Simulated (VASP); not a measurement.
# PdPtAu under changes of volume

One of the cells (16.703 Å³/atom); the others are scaled copies at fixed shape and fractional positions:

```xyz
3
Lattice="2.8684 0.0000 0.0000 -1.4342 2.4841 0.0000 0.0000 0.0000 7.0326" Properties=species:S:1:pos:R:3 pbc="T T T"
Au    0.0000    1.6561    0.0208
Pt    1.4342    0.8280    4.6352
Pd    0.0000    0.0000    2.3767
```

The cell comes from a database or a generator and needn't be the stable form of this composition.

- Program: VASP 6.6.1
- Functional: PBEsol
- Potentials or basis: VASP PAW PBE potentials, release 64 (Au, Pt, Pd)
- Cutoff: 520 eV
- k mesh: 11 × 11 × 4
- Occupations: fermi-dirac, width 0.05 eV
- Spin: no spin polarisation

```csv
volume (Å³/atom),energy over the lowest point (meV/atom),pressure (GPa),largest force (eV/Å)
15.393,0.00,0.9,0.222
15.721,2.79,-3.6,0.181
16.048,14.13,-7.5,0.144
16.703,58.11,-13.8,0.078
17.031,?,?,?
17.358,124.34,-18.5,0.067
```

What does the run at 17.031 Å³/atom give?

Energy over the lowest point 88.84 meV/atom; pressure -16.3 GPa; largest force 0.062 eV/Å.

Worked out: A Birch-Murnaghan fit of order 3 (a polynomial in V^(-2/3)) to the other rows has its minimum at 15.46 Å³/atom with B0 = V·E''(V) = 222 GPa and B' = 5.7 at fixed shape and positions, which overstates the stiffness. It gives 88.89 meV/atom at 17.031 Å³/atom, against the run's 88.84, and -dE/dV = -16.3 GPa, against -16.3.

Energies are extrapolated to zero smearing.

Caveats: the PAW data sets were made with another functional, which shifts forces and pressure a little.

Run times: 6 timed runs behind this (PBEsol equation of state; inputs of 3 atoms) needed 29 to 37 s of wall time each (median 33 s), on one MPI rank of Intel Xeon 6975P-C (Granite Rapids). Launch command: `mpirun -np 1 vasp_std > vasp.out`. The hosts were shared with other jobs.
